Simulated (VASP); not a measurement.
# HfPbO3 (R-3m) in VASP: notebook

The runs below take HfPbO3 through single point, with PBEsol.

All numbers are computed with VASP 6.6.1; they aren't measurements. Logs are shortened: lines on timing, memory, paths and dates and some standing lists are left out, and cuts for length are marked.

**1. The cell of the first run**

It takes space group R-3m (No. 166, trigonal). The conventional cell has a = 5.847 Å, b = 5.847 Å, c = 7.269 Å, α = 90.00°, β = 90.00°, γ = 120.00°. Within 2.8 Å of Hf (site symmetry -3m) lie 6 O at 2.08 Å. Pb (site symmetry -3m) has 12 O at 2.92 to 2.95 Å and 8 Hf at 3.59 to 3.63 Å within 3.9 Å. Within 2.8 Å of O (site symmetry 2/m) lie 2 Hf at 2.08 Å.

**2. Single point, PBEsol**

The input, INCAR:

```
PREC = Accurate
ENCUT = 520
EDIFF = 1E-6
ISMEAR = -1
SIGMA = 0.05
LREAL = False
LASPH = True
NELM = 60
ALGO = Normal
ISIF = 2
LWAVE = False
LCHARG = False
GGA = PS
NBANDS = 29
```

The input, KPOINTS:

```
Automatic mesh
0
Gamma
  5 5 5
```

The input, POSCAR:

```
HfPbO3
1.0
    4.1554810000      0.0207774050      0.0207774050
    0.0207774050      4.1554810000      0.0207774050
    0.0207774050      0.0207774050      4.1554810000
Hf Pb O
1 1 3
Direct
    0.5000000000      0.5000000000      0.5000000000
    0.0000000000      0.0000000000      0.0000000000
    0.0000000000      0.5000000000      0.5000000000
    0.5000000000      0.0000000000      0.5000000000
    0.5000000000      0.5000000000      0.0000000000
```

Potentials or basis: VASP PAW PBE potentials, release 64 (Hf_pv, Pb_d, O).

Started as:

```
$ cat potpaw_PBE.64/Hf_pv/POTCAR potpaw_PBE.64/Pb_d/POTCAR potpaw_PBE.64/O/POTCAR > POTCAR
$ mpirun -np 1 vasp_std > vasp.out
```

OUTCAR:

```text
PREC = Accurate
   ENCUT = 520
   EDIFF = 1E-6
   ISMEAR = -1
   LREAL = False
   LASPH = True
   NELM = 60
   ISIF = 2
   GGA = PS

 ion  position               nearest neighbor table
   1  0.500  0.500  0.500-   3 2.08   4 2.08   4 2.08   3 2.08   5 2.08   5 2.08   2 3.59   2 3.59
                             2 3.59   2 3.59   2 3.59   2 3.59   2 3.63   2 3.63
   2  0.000  0.000  0.000-   3 2.92   4 2.92   3 2.92   5 2.92   4 2.92   5 2.92   3 2.95   3 2.95
                             4 2.95   4 2.95   5 2.95   5 2.95   1 3.59   1 3.59   1 3.59   1 3.59
   3  0.000  0.500  0.500-   1 2.08   1 2.08   2 2.92   2 2.92   2 2.95   2 2.95
   4  0.500  0.000  0.500-   1 2.08   1 2.08   2 2.92   2 2.92   2 2.95   2 2.95
   5  0.500  0.500  0.000-   1 2.08   1 2.08   2 2.92   2 2.92   2 2.95   2 2.95

  LATTYP: Found a trigonal (rhomboedric) cell.
 ALAT       =     4.1555848857
 COS(alpha) =     0.0100244988

  Lattice vectors:

 A1 = (   4.1554810000,   0.0207774050,   0.0207774050)
 A2 = (   0.0207774050,   4.1554810000,   0.0207774050)
 A3 = (   0.0207774050,   0.0207774050,   4.1554810000)

Analysis of symmetry for initial positions (statically):
=====================================================================
 Subroutine PRICEL returns:
 Original cell was already a primitive cell.

 Routine SETGRP: Setting up the symmetry group for a
 trigonal (rhombohedral) supercell.

 Subroutine GETGRP returns: Found 12 space group operations
 (whereof 12 operations were pure point group operations)
 out of a pool of 12 trial point group operations.

The static configuration has the point symmetry D_3d.

Analysis of symmetry for dynamics (positions and initial velocities):
=====================================================================
 Subroutine PRICEL returns:
 Original cell was already a primitive cell.

 Routine SETGRP: Setting up the symmetry group for a
 trigonal (rhombohedral) supercell.

 Subroutine GETGRP returns: Found 12 space group operations
 (whereof 12 operations were pure point group operations)
 out of a pool of 12 trial point group operations.

The dynamic configuration has the point symmetry D_3d.

 Subroutine INISYM returns: Found 12 space group operations
 (whereof 12 operations are pure point group operations),
 and found     1 'primitive' translations

----------------------------------------------------------------------------------------

[... 91 lines left out ...]
   NELM   =     60;   NELMIN=  2; NELMDL= -5     # of ELM steps
   EDIFF  = 0.1E-05   stopping-criterion for ELM
   LREAL  =      F    real-space projection
   EDIFFG = 0.1E-04   stopping-criterion for IOM
   NSW    =      0    number of steps for IOM
   IBRION =     -1    ionic relax: 0-MD 1-quasi-New 2-CG
   NFREE  =      0    steps in history (QN), initial steepest desc. (CG)
   ISIF   =      2    stress and relaxation
   ISYM   =      2    0-nonsym 1-usesym 2-fastsym
   POTIM  = 0.5000    time-step for ionic-motion
   TEBEG  =    0.0;   TEEND  =   0.0 temperature during run
   PSTRESS=    0.0 pullay stress
   NELECT =      42.0000    total number of electrons
   NUPDOWN=      -1.0000    fix difference up-down
   EMIN   =  10.00;   EMAX   =-10.00  energy-range for DOS
   EFERMI =   0.00;   METHOD = LEGACY
   ISMEAR =    -1;   SIGMA  =   0.05  broadening in eV -4-tet -1-fermi 0-gaus
   EFERMI_NEDOS =   21; number of points for ismear=-14 and -15
   IALGO  =     38    algorithm
   IMIX   =      4    mixing-type and parameters
     AMIX     =   0.40;   BMIX     =  1.00
     AMIX_MAG =   1.60;   BMIX_MAG =  1.00
  volume/ion in A,a.u.               =      14.35        96.84
  Fermi-wavevector in a.u.,A,eV,Ry     =   1.369454  2.587893 25.516424  1.875404
  Thomas-Fermi vector in A             =   2.495328
   LORBIT       =      0    0 simple, 1 ext, 2 COOP (PROOUT), +10 PAW based schemes
   GGA     = PS    functional components
   LHFCALC =     F    Hartree Fock is set to
   AEXX    =    0.0000 exact exchange contribution
   IVDW    =     0    specifies the selected vdW correction
   LEPSILON=     F    determine dielectric tensor
   LRPA    =     F    only Hartree local field effects (RPA)
 non-spin polarized calculation
  energy-cutoff  :      520.00
  volume of cell :       71.75
 maximum number of plane-waves:      1941
   NGX = 15   NGY = 15   NGZ = 15

 number of electron      42.0000007 magnetization

 Free energy of the ion-electron system (eV)
  ---------------------------------------------------
  ext. energy  EPLUGINS =         0.00000000
  ---------------------------------------------------
  free energy    TOTEN  =       -43.00294138 eV

  energy without entropy =      -43.00294137  energy(sigma->0) =      -43.00294137

 E-fermi :   4.8942     XC(G=0): -11.2231

 val. band max:        3.7366753532   @ k =  -0.4000   0.4000   0.4000
 cond. band min:       6.5714198945   @ k =   0.4000  -0.0000   0.0000
 fundamental gap:      2.8347445413
 Fermi energy:         4.8942115456

 k-point     1 :       0.0000    0.0000    0.0000
  band No.  band energies     occupation
      1     -24.8747      2.00000
      2     -24.8747      2.00000
      3     -24.8581      2.00000
      4     -13.1454      2.00000
      5     -12.4534      2.00000
      6     -12.4534      2.00000
[... 597 lines left out ...]
     28      14.8721      0.00000
     29      14.9352      0.00000

------------------------ aborting loop because EDIFF is reached ----------------------------------------

  FORCE on cell =-STRESS in cart. coord.  units (eV):
  Direction    XX          YY          ZZ          XY          YZ          ZX
  --------------------------------------------------------------------------------------
  -------------------------------------------------------------------------------------
  Total       -2.6349699     -2.6349699     -2.6349699     -0.3146409     -0.3146409     -0.3146409
  in kB      -58.8375794    -58.8375794    -58.8375794     -7.0257764     -7.0257764     -7.0257764
  external PRESSURE =     -58.8375794 kB  Pullay stress =       0.0000000 kB

 VOLUME and BASIS-vectors are now :
 -----------------------------------------------------------------------------
  energy-cutoff  :      520.00
  volume of cell :       71.75
      direct lattice vectors                 reciprocal lattice vectors
     4.155481000  0.020777405  0.020777405     0.240658002 -0.001197303 -0.001197303
     0.020777405  4.155481000  0.020777405    -0.001197303  0.240658002 -0.001197303
     0.020777405  0.020777405  4.155481000    -0.001197303 -0.001197303  0.240658002

 POSITION                                       TOTAL-FORCE (eV/Angst)
 -----------------------------------------------------------------------------------
      2.09852      2.09852      2.09852        -0.000000     -0.000000      0.000000
      0.00000      0.00000      0.00000         0.000000      0.000000      0.000000
      0.02078      2.08813      2.08813        -0.000000     -0.000000      0.000000
      2.08813      0.02078      2.08813        -0.000000     -0.000000      0.000000
      2.08813      2.08813      0.02078         0.000000      0.000000     -0.000000
 -----------------------------------------------------------------------------------
    total drift:                                0.000000     -0.000000     -0.000000

  FREE ENERGIE OF THE ION-ELECTRON SYSTEM (eV)
  ---------------------------------------------------
  free  energy   TOTEN  =       -43.0029413750 eV

  energy  without entropy=      -43.0029413749  energy(sigma->0) =      -43.00294137
```

OSZICAR:

```text
N       E                     dE             d eps       ncg     rms          rms(c)
DAV:   1     0.411759882438E+03    0.41176E+03   -0.21542E+04  1110   0.160E+03
DAV:   2    -0.322970328145E+01   -0.41499E+03   -0.39109E+03  1217   0.441E+02
DAV:   3    -0.484546465337E+02   -0.45225E+02   -0.44223E+02  1315   0.144E+02
DAV:   4    -0.502069834285E+02   -0.17523E+01   -0.17449E+01  1312   0.288E+01
DAV:   5    -0.502695820941E+02   -0.62599E-01   -0.62577E-01  1493   0.554E+00    0.627E+01
DAV:   6    -0.433243307428E+02    0.69453E+01   -0.32830E+01  1403   0.344E+01    0.513E+01
DAV:   7    -0.430862752486E+02    0.23806E+00   -0.25874E+00  1268   0.952E+00    0.320E+01
DAV:   8    -0.430198057589E+02    0.66469E-01   -0.33507E-01  1458   0.629E+00    0.858E+00
DAV:   9    -0.430030882714E+02    0.16717E-01   -0.83154E-02  1490   0.220E+00    0.227E+00
DAV:  10    -0.430028259690E+02    0.26230E-03   -0.32652E-03  1528   0.823E-01    0.614E-01
DAV:  11    -0.430029449630E+02   -0.11899E-03   -0.60245E-04  1567   0.181E-01    0.766E-02
DAV:  12    -0.430029414307E+02    0.35322E-05   -0.40960E-05  1320   0.898E-02    0.172E-02
DAV:  13    -0.430029413750E+02    0.55722E-07   -0.44262E-06  1347   0.204E-02
   1 F= -.43002941E+02 E0= -.43002941E+02  d E =-.586589E-10
```

Wall time 66 s (1 thread of AMD EPYC 7R13, shared host); peak memory 0.17 GiB.

Results:

```
Free energy            : -43.0029 eV
Pressure               : -5.9 GPa
Band gap on the k mesh : 2.83 eV, indirect (least direct gap 3.06 eV)
```

Caveat: the PAW data sets were made with another functional, which shifts forces and pressure a little; spin-orbit coupling is left out, which moves the levels of the heavy elements. A k mesh can miss the band edges.

**3. Single point, PBEsol**

The input, INCAR:

```
SYSTEM = HfPbO3
PREC     = Accurate       ! precision mode
ENCUT    = 520            ! plane-wave cutoff, eV
EDIFF    = 1E-6           ! SCF threshold, eV
ISMEAR   = -1             ! smearing method
SIGMA    = 0.05           ! smearing width, eV
LREAL    = .False.        ! projectors in reciprocal space
LASPH    = .True.         ! aspherical terms in the spheres
NELM     = 100            ! most SCF steps
ALGO     = Normal         ! electronic algorithm
ISIF     = 2              ! what is computed and relaxed
LWAVE    = .False.        ! write WAVECAR
LCHARG   = .False.        ! write CHGCAR
GGA      = PS             ! functional
NBANDS   = 29             ! bands
```

The input, KPOINTS:

```
regular mesh
0
Gamma
  5 5 5
  0 0 0
```

Edit POSCAR of step 2 so:

```diff
@@ -2,5 +2,5 @@
 1.0
-    4.1554810000      0.0207774050      0.0207774050
-    0.0207774050      4.1554810000      0.0207774050
-    0.0207774050      0.0207774050      4.1554810000
+    4.1554810000      0.0415548100      0.0415548100
+    0.0415548100      4.1554810000      0.0415548100
+    0.0415548100      0.0415548100      4.1554810000
 Hf Pb O
```

Potentials or basis: VASP PAW PBE potentials, release 64 (Hf_pv, Pb_d, O).

Started as:

```
$ cat potpaw_PBE.64/Hf_pv/POTCAR potpaw_PBE.64/Pb_d/POTCAR potpaw_PBE.64/O/POTCAR > POTCAR
$ mpirun -np 1 vasp_std > vasp.out
```

It took 82 s on 1 thread of AMD EPYC 7R13, shared host; peak memory 0.17 GiB.

It converged, with:

| Quantity | Value |
| --- | --- |
| Free energy | -42.9895 eV |
| Pressure | -5.9 GPa |
| Band gap on the k mesh | 2.81 eV, indirect (least direct gap 3.04 eV) |

Stress tensor (GPa, compression positive):
```
-5.85 -1.40 -1.40
-1.40 -5.85 -1.40
-1.40 -1.40 -5.85
```

Levels at points of the mesh, in eV from the valence-band top:
```
           k point  band 19  band 20  band 21  band 22  band 23  band 24
(0.00, 0.00, 0.00)    -0.44    -0.34    -0.34     4.17     4.17     4.27
```

Caveat: the PAW data sets were made with another functional, which shifts forces and pressure a little; spin-orbit coupling is left out, which moves the levels of the heavy elements. A k mesh can miss the band edges.
